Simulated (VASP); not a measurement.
# Li27RhBr12O8 (a cell with a defect) (Rh_Li) in VASP: single point with PBEsol

Aim: the single point of Li27RhBr12O8 (a cell with a defect) (Rh_Li) with PBEsol.

All numbers are computed with VASP 6.6.1; they aren't measurements. Logs are shortened: lines on timing, memory, paths and dates and some standing lists are left out, and cuts for length are marked.

## Step 1: The cell of the first run

The cell holds a defect, 48 atoms: a = 7.825 Å, b = 7.825 Å, c = 11.052 Å, α = 100.20°, β = 100.20°, γ = 90.00°.

## Step 2: Single point, PBEsol

The input, INCAR:

```
  ALGO = Normal
  EDIFF = 1E-6
  ENCUT = 520
  GGA = PS
  ISIF = 2
  ISMEAR = -1
  LASPH = True
  LCHARG = False
  LREAL = Auto
  LWAVE = False
  NBANDS = 144
  NELECT = 226.0
  NELM = 100
  PREC = Accurate
  SIGMA = 0.01
```

The input, KPOINTS:

```
Automatic mesh
0
Gamma
  1 1 1
  0.25 0.25 0.25
```

The input, POSCAR:

```
Li27RhBr12O8
1.0
    0.0000000000     -7.8248658712      0.0000000000
    7.8248658712      0.0000000000      0.0000000000
   -1.9562164678      1.9562164678     10.7002212240
Li Br O Rh
27 12 8 1
Direct
    0.0470963030      0.2966976703      0.1897586271
    0.2904114285      0.0333839217      0.1863972112
    0.4523946802      0.2021665835      0.8108832297
    0.2037171767      0.4544728583      0.8108460835
    0.0894555715      0.0704680983      0.3605349764
    0.4147565715      0.4068247816      0.6422458681
   -0.0002131291     -0.0032947694      0.0015376655
    0.0446389213      0.7945742913      0.1806720948
    0.2908679653      0.5591995929      0.1878918116
    0.4509881613      0.7008876015      0.8053294574
    0.2032089246      0.9488859559      0.8111255061
    0.0889266008      0.6087105847      0.3614880858
    0.4068103880      0.9125821271      0.6362802480
    0.0017674689      0.5028211607      0.0033206004
    0.8021228164      0.0335109296      0.1865904409
    0.9503034772      0.1999490800      0.8039048176
    0.7019042013      0.4554367678      0.8154836957
    0.5921650199      0.0700625816      0.3689990331
    0.9071234320      0.4117764918      0.6465746414
    0.4972871902     -0.0156189914     -0.0083493589
    0.5458759161      0.7952887075      0.1827948560
    0.8021997259      0.5588245901      0.1871020652
    0.9535104575      0.7037606493      0.8180673983
    0.7001264148      0.9490588579      0.8084509860
    0.5929182603      0.6132195364      0.3695667119
    0.9107948077      0.9081769396      0.6398516466
    0.4965271666      0.5112692644     -0.0062395040
    0.2799968357      0.2544193258      0.0208709169
    0.3683937484      0.3389287197      0.3569359714
    0.1493175597      0.1635925494      0.6123192319
    0.2496816003      0.7500617721      0.0000746899
    0.3445376173      0.8440665196      0.3789202812
    0.1501101573      0.6468850319      0.6160600842
    0.7298192462      0.2544007127      0.0208028310
    0.8103220975      0.3374511073      0.3565306711
    0.6558098468      0.1562542162      0.6222057380
    0.7492036495      0.7503554346     -0.0000412826
    0.8442882253      0.8438189131      0.3779141744
    0.6597542251      0.6528744384      0.6243117615
    0.4533515781      0.4531085829      0.8162996978
    0.0460485267      0.0447582258      0.1852063453
    0.4507906496      0.9533968522      0.8126535946
    0.0461732649      0.5466331462      0.1859168941
    0.9556366681      0.4475378634      0.8241483167
    0.5460223564      0.0336350716      0.1859698284
    0.9560154896      0.9614716009      0.8202982241
    0.5463469749      0.5584271610      0.1864513967
    0.5468694580      0.2964174483      0.1880139417
```

Potentials or basis: VASP PAW PBE potentials, release 64 (Li_sv, Br, O, Rh_pv).

The run is started by

```console
> cat potpaw_PBE.64/Li_sv/POTCAR potpaw_PBE.64/Br/POTCAR potpaw_PBE.64/O/POTCAR potpaw_PBE.64/Rh_pv/POTCAR > POTCAR
> mpirun -np 1 vasp_std > vasp.out
```

OUTCAR:

```text
EDIFF = 1E-6
   ENCUT = 520
   GGA = PS
   ISIF = 2
   ISMEAR = -1
   LASPH = True
   LREAL = Auto
   NELECT = 226.0
   NELM = 100
   PREC = Accurate

 ion  position               nearest neighbor table
   1  0.047  0.297  0.190-  41 1.96  43 1.96
   2  0.290  0.033  0.186-  41 1.91  45 2.00  48 2.87
   3  0.452  0.202  0.811-  42 1.95  40 1.95
   4  0.204  0.454  0.811-  40 1.94  44 1.97
   5  0.089  0.070  0.361-  41 1.88  38 2.67  32 2.67
   6  0.415  0.407  0.642-  40 1.86
   7  1.000  0.997  0.002-  46 1.94  41 1.97
   8  0.045  0.795  0.181-  41 1.95  43 1.95
   9  0.291  0.559  0.188-  43 1.91  47 2.00  48 2.87
  10  0.451  0.701  0.805-  42 1.96  40 1.96
  11  0.203  0.949  0.811-  42 1.93  46 1.96
  12  0.089  0.609  0.361-  43 1.88  38 2.66  32 2.68
  13  0.407  0.913  0.636-  42 1.89
  14  0.002  0.503  0.003-  44 1.92  43 1.95
  15  0.802  0.034  0.187-  41 1.91  45 2.00  48 2.87
  16  0.950  0.200  0.804-  46 1.91  44 1.91  19 2.59
  17  0.702  0.455  0.815-  40 1.95  44 1.97
  18  0.592  0.070  0.369-  45 1.96  38 2.65  32 2.65  48 2.88
  19  0.907  0.412  0.647-  44 1.90  16 2.59
  20  0.497  0.984  0.992-  42 1.92  45 2.08  37 2.69  31 2.69  48 2.94
  21  0.546  0.795  0.183-  45 1.86  47 1.86
  22  0.802  0.559  0.187-  43 1.91  47 2.00  48 2.87
  23  0.954  0.704  0.818-  46 2.01  44 2.02
  24  0.700  0.949  0.808-  42 1.96  46 1.98
  25  0.593  0.613  0.370-  47 1.96  38 2.65  32 2.66  48 2.88
  26  0.911  0.908  0.640-  46 1.93
  27  0.497  0.511  0.994-  40 1.90  47 2.06  31 2.69  48 2.93
  28  0.280  0.254  0.021-  48 2.51
  29  0.368  0.339  0.357-  48 2.50
  30  0.149  0.164  0.612-
  31  0.250  0.750  0.000-  27 2.69  20 2.69
  32  0.345  0.844  0.379-  18 2.65  25 2.66   5 2.67  12 2.68
  33  0.150  0.647  0.616-
  34  0.730  0.254  0.021-  48 2.51
  35  0.810  0.337  0.357-  48 2.50
  36  0.656  0.156  0.622-
  37  0.749  0.750  1.000-  20 2.69
  38  0.844  0.844  0.378-  25 2.65  18 2.65  12 2.66   5 2.67
  39  0.660  0.653  0.624-
  40  0.453  0.453  0.816-   6 1.86  27 1.90   4 1.94  17 1.95   3 1.95  10 1.96
  41  0.046  0.045  0.185-   5 1.88   2 1.91  15 1.91   8 1.95   1 1.96   7 1.97
  42  0.451  0.953  0.813-  13 1.89  20 1.92  11 1.93   3 1.95  24 1.96  10 1.96
  43  0.046  0.547  0.186-  12 1.88   9 1.91  22 1.91   8 1.95  14 1.95   1 1.96
  44  0.956  0.448  0.824-  19 1.90  16 1.91  14 1.92  17 1.97   4 1.97  23 2.02
  45  0.546  0.034  0.186-  21 1.86  18 1.96   2 2.00  15 2.00  48 2.05  20 2.08
  46  0.956  0.961  0.820-  16 1.91  26 1.93   7 1.94  11 1.96  24 1.98  23 2.01
  47  0.546  0.558  0.186-  21 1.86  25 1.96  22 2.00   9 2.00  48 2.05  27 2.06
  48  0.547  0.296  0.188-  45 2.05  47 2.05  29 2.50  35 2.50  34 2.51  28 2.51  15 2.87  22 2.87
                             2 2.87   9 2.87  18 2.88  25 2.88  27 2.93  20 2.94

  LATTYP: Found a base centered monoclinic cell.
 ALAT       =    11.0660314388
 B/A-ratio  =     1.0000000000
 C/A-ratio  =     0.9987385509
 COS(beta)  =    -0.2503157606

  Lattice vectors:

 A1 = (   0.0000000000,  -7.8248658712,   0.0000000000)
 A2 = (   7.8248658712,   0.0000000000,   0.0000000000)
 A3 = (  -1.9562164678,   1.9562164678,  10.7002212240)

Analysis of symmetry for initial positions (statically):
=====================================================================
 Subroutine PRICEL returns:
 Original cell was already a primitive cell.

 Routine SETGRP: Setting up the symmetry group for a
 base centered monoclinic supercell.

 Subroutine GETGRP returns: Found  1 space group operations
 (whereof  1 operations were pure point group operations)
 out of a pool of  4 trial point group operations.

The static configuration has the point symmetry C_1 .

Analysis of symmetry for dynamics (positions and initial velocities):
=====================================================================
 Subroutine PRICEL returns:
 Original cell was already a primitive cell.

 Routine SETGRP: Setting up the symmetry group for a
 base centered monoclinic supercell.

 Subroutine GETGRP returns: Found  1 space group operations
 (whereof  1 operations were pure point group operations)
 out of a pool of  4 trial point group operations.

The dynamic configuration has the point symmetry C_1 .

 Subroutine INISYM returns: Found  1 space group operations
 (whereof  1 operations are pure point group operations),
 and found     1 'primitive' translations

----------------------------------------------------------------------------------------

                                     Primitive cell

  volume of cell :     655.1588

  direct lattice vectors                    reciprocal lattice vectors
     0.000000000 -7.824865871  0.000000000     0.000000000 -0.127797718  0.023364003
     7.824865871  0.000000000  0.000000000     0.127797718  0.000000000  0.023364003
    -1.956216468  1.956216468 10.700221224     0.000000000  0.000000000  0.093456012

  length of vectors
     7.824865871  7.824865871 11.052072203     0.129915870  0.129915870  0.093456012

  position of ions in fractional coordinates (direct lattice)
     0.047096303  0.296697670  0.189758627
     0.290411429  0.033383922  0.186397211
     0.452394680  0.202166584  0.810883230
     0.203717177  0.454472858  0.810846084
     0.089455571  0.070468098  0.360534976
     0.414756571  0.406824782  0.642245868
[... 40 lines left out ...]
     0.546346975  0.558427161  0.186451397
     0.546869458  0.296417448  0.188013942

  ion indices of the primitive-cell ions
   primitive index   ion index
                 1           1
                 2           2
                 3           3
                 4           4
                 5           5
                 6           6
[... 40 lines left out ...]
                47          47
                48          48

----------------------------------------------------------------------------------------

 KPOINTS: Automatic mesh

Automatic generation of k-mesh.
 Grid dimensions read from file:
 generate k-points for:    1    1    1

 Generating k-lattice:

  Cartesian coordinates                     Fractional coordinates (reciprocal lattice)
     0.000000000 -0.127797718  0.023364003     1.000000000  0.000000000  0.000000000
     0.127797718  0.000000000  0.023364003     0.000000000  1.000000000  0.000000000
     0.000000000  0.000000000  0.093456012     0.000000000  0.000000000  1.000000000

  Length of vectors
     0.129915870  0.129915870  0.093456012

  Shift w.r.t. Gamma in fractional coordinates (k-lattice)
     0.250000000  0.250000000  0.250000000

 Subroutine IBZKPT returns following result:
 ===========================================

 Found      1 irreducible k-points:

 Following reciprocal coordinates:
            Coordinates               Weight
  0.250000  0.250000  0.250000      2.000000
   k-points           NKPTS =      1   k-points in BZ     NKDIM =      1   number of bands    NBANDS=    144
   number of dos      NEDOS =    301   number of ions     NIONS =     48
   total plane-waves  NPLWV = 302400
   dimension x,y,z NGX =    60 NGY =   60 NGZ =   84
   dimension x,y,z NGXF=   120 NGYF=  120 NGZF=  168
   ions per type =              27  12   8   1
   NGX,Y,Z   is equivalent  to a cutoff of  12.75, 12.75, 12.64 a.u.
   NGXF,Y,Z  is equivalent  to a cutoff of  25.50, 25.50, 25.27 a.u.
 SYSTEM =  unknown system
   PREC   = accura    normal or accurate (medium, high low for compatibility)
   ISTART =      0    job   : 0-new  1-cont  2-samecut
   ICHARG =      2    charge: 1-file 2-atom 10-const
   ISPIN  =      1    spin polarized calculation?
   LNONCOLLINEAR =      F non collinear calculations
   LSORBIT =      F    spin-orbit coupling
   LASPH  =      T    aspherical Exc in radial PAW
   ENCUT  =  520.0 eV  38.22 Ry    6.18 a.u.  14.55 14.55 20.55*2*pi/ulx,y,z
   NELM   =    100;   NELMIN=  2; NELMDL= -5     # of ELM steps
   EDIFF  = 0.1E-05   stopping-criterion for ELM
   LREAL  =      T    real-space projection
   EDIFFG = 0.1E-04   stopping-criterion for IOM
   NSW    =      0    number of steps for IOM
   IBRION =     -1    ionic relax: 0-MD 1-quasi-New 2-CG
   NFREE  =      0    steps in history (QN), initial steepest desc. (CG)
   ISIF   =      2    stress and relaxation
   ISYM   =      2    0-nonsym 1-usesym 2-fastsym
   POTIM  = 0.5000    time-step for ionic-motion
   TEBEG  =    0.0;   TEEND  =   0.0 temperature during run
   PSTRESS=    0.0 pullay stress
   NELECT =     226.0000    total number of electrons
   NUPDOWN=      -1.0000    fix difference up-down
   EMIN   =  10.00;   EMAX   =-10.00  energy-range for DOS
   EFERMI =   0.00;   METHOD = LEGACY
   ISMEAR =    -1;   SIGMA  =   0.01  broadening in eV -4-tet -1-fermi 0-gaus
   EFERMI_NEDOS =   21; number of points for ismear=-14 and -15
   IALGO  =     38    algorithm
   IMIX   =      4    mixing-type and parameters
     AMIX     =   0.40;   BMIX     =  1.00
     AMIX_MAG =   1.60;   BMIX_MAG =  1.00
  volume/ion in A,a.u.               =      13.65        92.11
  Fermi-wavevector in a.u.,A,eV,Ry     =   1.148142  2.169673 17.935597  1.318229
  Thomas-Fermi vector in A             =   2.284818
   LORBIT       =      0    0 simple, 1 ext, 2 COOP (PROOUT), +10 PAW based schemes
   GGA     = PS    functional components
   LHFCALC =     F    Hartree Fock is set to
   AEXX    =    0.0000 exact exchange contribution
   IVDW    =     0    specifies the selected vdW correction
   LEPSILON=     F    determine dielectric tensor
   LRPA    =     F    only Hartree local field effects (RPA)
 non-spin polarized calculation
  energy-cutoff  :      520.00
  volume of cell :      655.16
 maximum number of plane-waves:     17646
 NGX is ok and might be reduce to    60
   NGX = 29   NGY = 29   NGZ = 41

 number of electron     225.9999975 magnetization

 Free energy of the ion-electron system (eV)
  ---------------------------------------------------
  ext. energy  EPLUGINS =         0.00000000
  ---------------------------------------------------
  free energy    TOTEN  =      -209.45394554 eV

  energy without entropy =     -209.45394554  energy(sigma->0) =     -209.45394554

 E-fermi :   2.5728     XC(G=0):  -9.3120

 val. band max:        2.2376863008   @ k =   0.2500   0.2500   0.2500
 cond. band min:       2.9487707226   @ k =   0.2500   0.2500   0.2500
 fundamental gap:      0.7110844218
 Fermi energy:         2.5727955112

 k-point     1 :       0.2500    0.2500    0.2500
  band No.  band energies     occupation
      1     -44.1918      2.00000
      2     -44.1749      2.00000
      3     -43.9024      2.00000
      4     -41.7954      2.00000
      5     -41.7747      2.00000
      6     -41.5891      2.00000
[... 117 lines left out ...]
    124       7.8663      0.00000
    125       8.0089      0.00000
 [bands above 125 left out]

------------------------ aborting loop because EDIFF is reached ----------------------------------------

  FORCE on cell =-STRESS in cart. coord.  units (eV):
  Direction    XX          YY          ZZ          XY          YZ          ZX
  --------------------------------------------------------------------------------------
  -------------------------------------------------------------------------------------
  Total       -8.7888401    -13.5534776    -14.4176970      0.2344953      0.0647293      0.1818127
  in kB      -21.4929280    -33.1447513    -35.2581822      0.5734535      0.1582942      0.4446193
  external PRESSURE =     -29.9652872 kB  Pullay stress =       0.0000000 kB

 VOLUME and BASIS-vectors are now :
 -----------------------------------------------------------------------------
  energy-cutoff  :      520.00
  volume of cell :      655.16
      direct lattice vectors                 reciprocal lattice vectors
     0.000000000 -7.824865871  0.000000000     0.000000000 -0.127797718  0.023364003
     7.824865871  0.000000000  0.000000000     0.127797718  0.000000000  0.023364003
    -1.956216468  1.956216468 10.700221224     0.000000000  0.000000000  0.093456012

 POSITION                                       TOTAL-FORCE (eV/Angst)
 -----------------------------------------------------------------------------------
      1.95041      0.00269      2.03046         0.001706     -0.000208      0.000395
     -0.10341     -1.90780      1.99449        -0.000986     -0.010355      0.001933
     -0.00434     -1.95366      8.67663         0.001550     -0.000400      0.001515
      1.97000     -0.00787      8.67623        -0.000091      0.012568      0.003181
     -0.15388      0.00531      3.85780         0.006712      0.002820      0.028375
      1.92698     -1.98904      6.87217         0.002581      0.005127     -0.047621
[... 40 lines left out ...]
      4.00488     -3.91035      1.99507        -0.002073     -0.001615     -0.015513
      1.95163     -3.91138      2.01179        -0.000143      0.000965      0.012172
 -----------------------------------------------------------------------------------
    total drift:                                0.006670     -0.026301     -0.002289

  FREE ENERGIE OF THE ION-ELECTRON SYSTEM (eV)
  ---------------------------------------------------
  free  energy   TOTEN  =      -209.4539455403 eV

  energy  without entropy=     -209.4539455403  energy(sigma->0) =     -209.45394554
```

Wall time 5.1 min (1 thread of AMD EPYC 7R43 (Zen 3), shared host); peak memory 0.62 GiB.

Results:

* Free energy: -209.4539 eV
* Largest force: 0.048 eV/Å

Forces in eV/Å, atoms in the order of the input:
```
Li   0.002  0.000  0.000
Li  -0.001 -0.010  0.002
Li   0.002  0.000  0.002
Li   0.000  0.013  0.003
Li   0.007  0.003  0.028
Li   0.003  0.005 -0.048
Li   0.003  0.000  0.002
Li   0.005  0.001 -0.009
Li  -0.002 -0.007  0.002
Li   0.002  0.000 -0.001
Li   0.001  0.005  0.002
Li  -0.006  0.004  0.025
Li  -0.001  0.000 -0.034
Li  -0.003 -0.001 -0.004
Li   0.001  0.016 -0.001
Li   0.000  0.003 -0.002
Li  -0.001 -0.002  0.000
Li   0.004 -0.001  0.023
Li   0.002 -0.005 -0.038
Li  -0.003  0.000  0.021
Li   0.007 -0.002  0.005
Li  -0.001  0.013 -0.002
Li   0.000  0.005 -0.001
Li   0.000 -0.004  0.002
Li  -0.005 -0.002  0.017
Li  -0.003 -0.001 -0.024
Li   0.006 -0.002  0.022
Br  -0.006 -0.007 -0.010
Br   0.001  0.005  0.005
Br  -0.003 -0.004  0.003
Br   0.002  0.003 -0.003
Br  -0.003 -0.004  0.002
Br   0.010 -0.007  0.007
Br  -0.005 -0.008 -0.002
Br   0.002 -0.008  0.006
Br  -0.007  0.006  0.000
Br  -0.001 -0.004  0.001
Br   0.002 -0.005  0.005
Br  -0.002 -0.004  0.000
O   -0.011  0.005  0.008
O    0.000 -0.001 -0.010
O    0.000  0.009  0.002
O    0.005 -0.001 -0.003
O    0.008 -0.004  0.004
O    0.001 -0.003 -0.012
O   -0.009  0.002  0.009
O   -0.002 -0.002 -0.016
Rh   0.000  0.001  0.012
```

Caveat: the k points lie up to 0.82 Å⁻¹ apart; the cell carries a net charge on a neutralising background, which shifts energy and pressure; the cell is charged against a uniform background, so pressure and absolute levels hang on convention; the cutoff is under 1.25 times the usual one of these potentials, so pressure, stress and relaxed cells hold a basis-set (Pulay) error; the PAW data sets were made with another functional, which shifts forces and pressure a little.
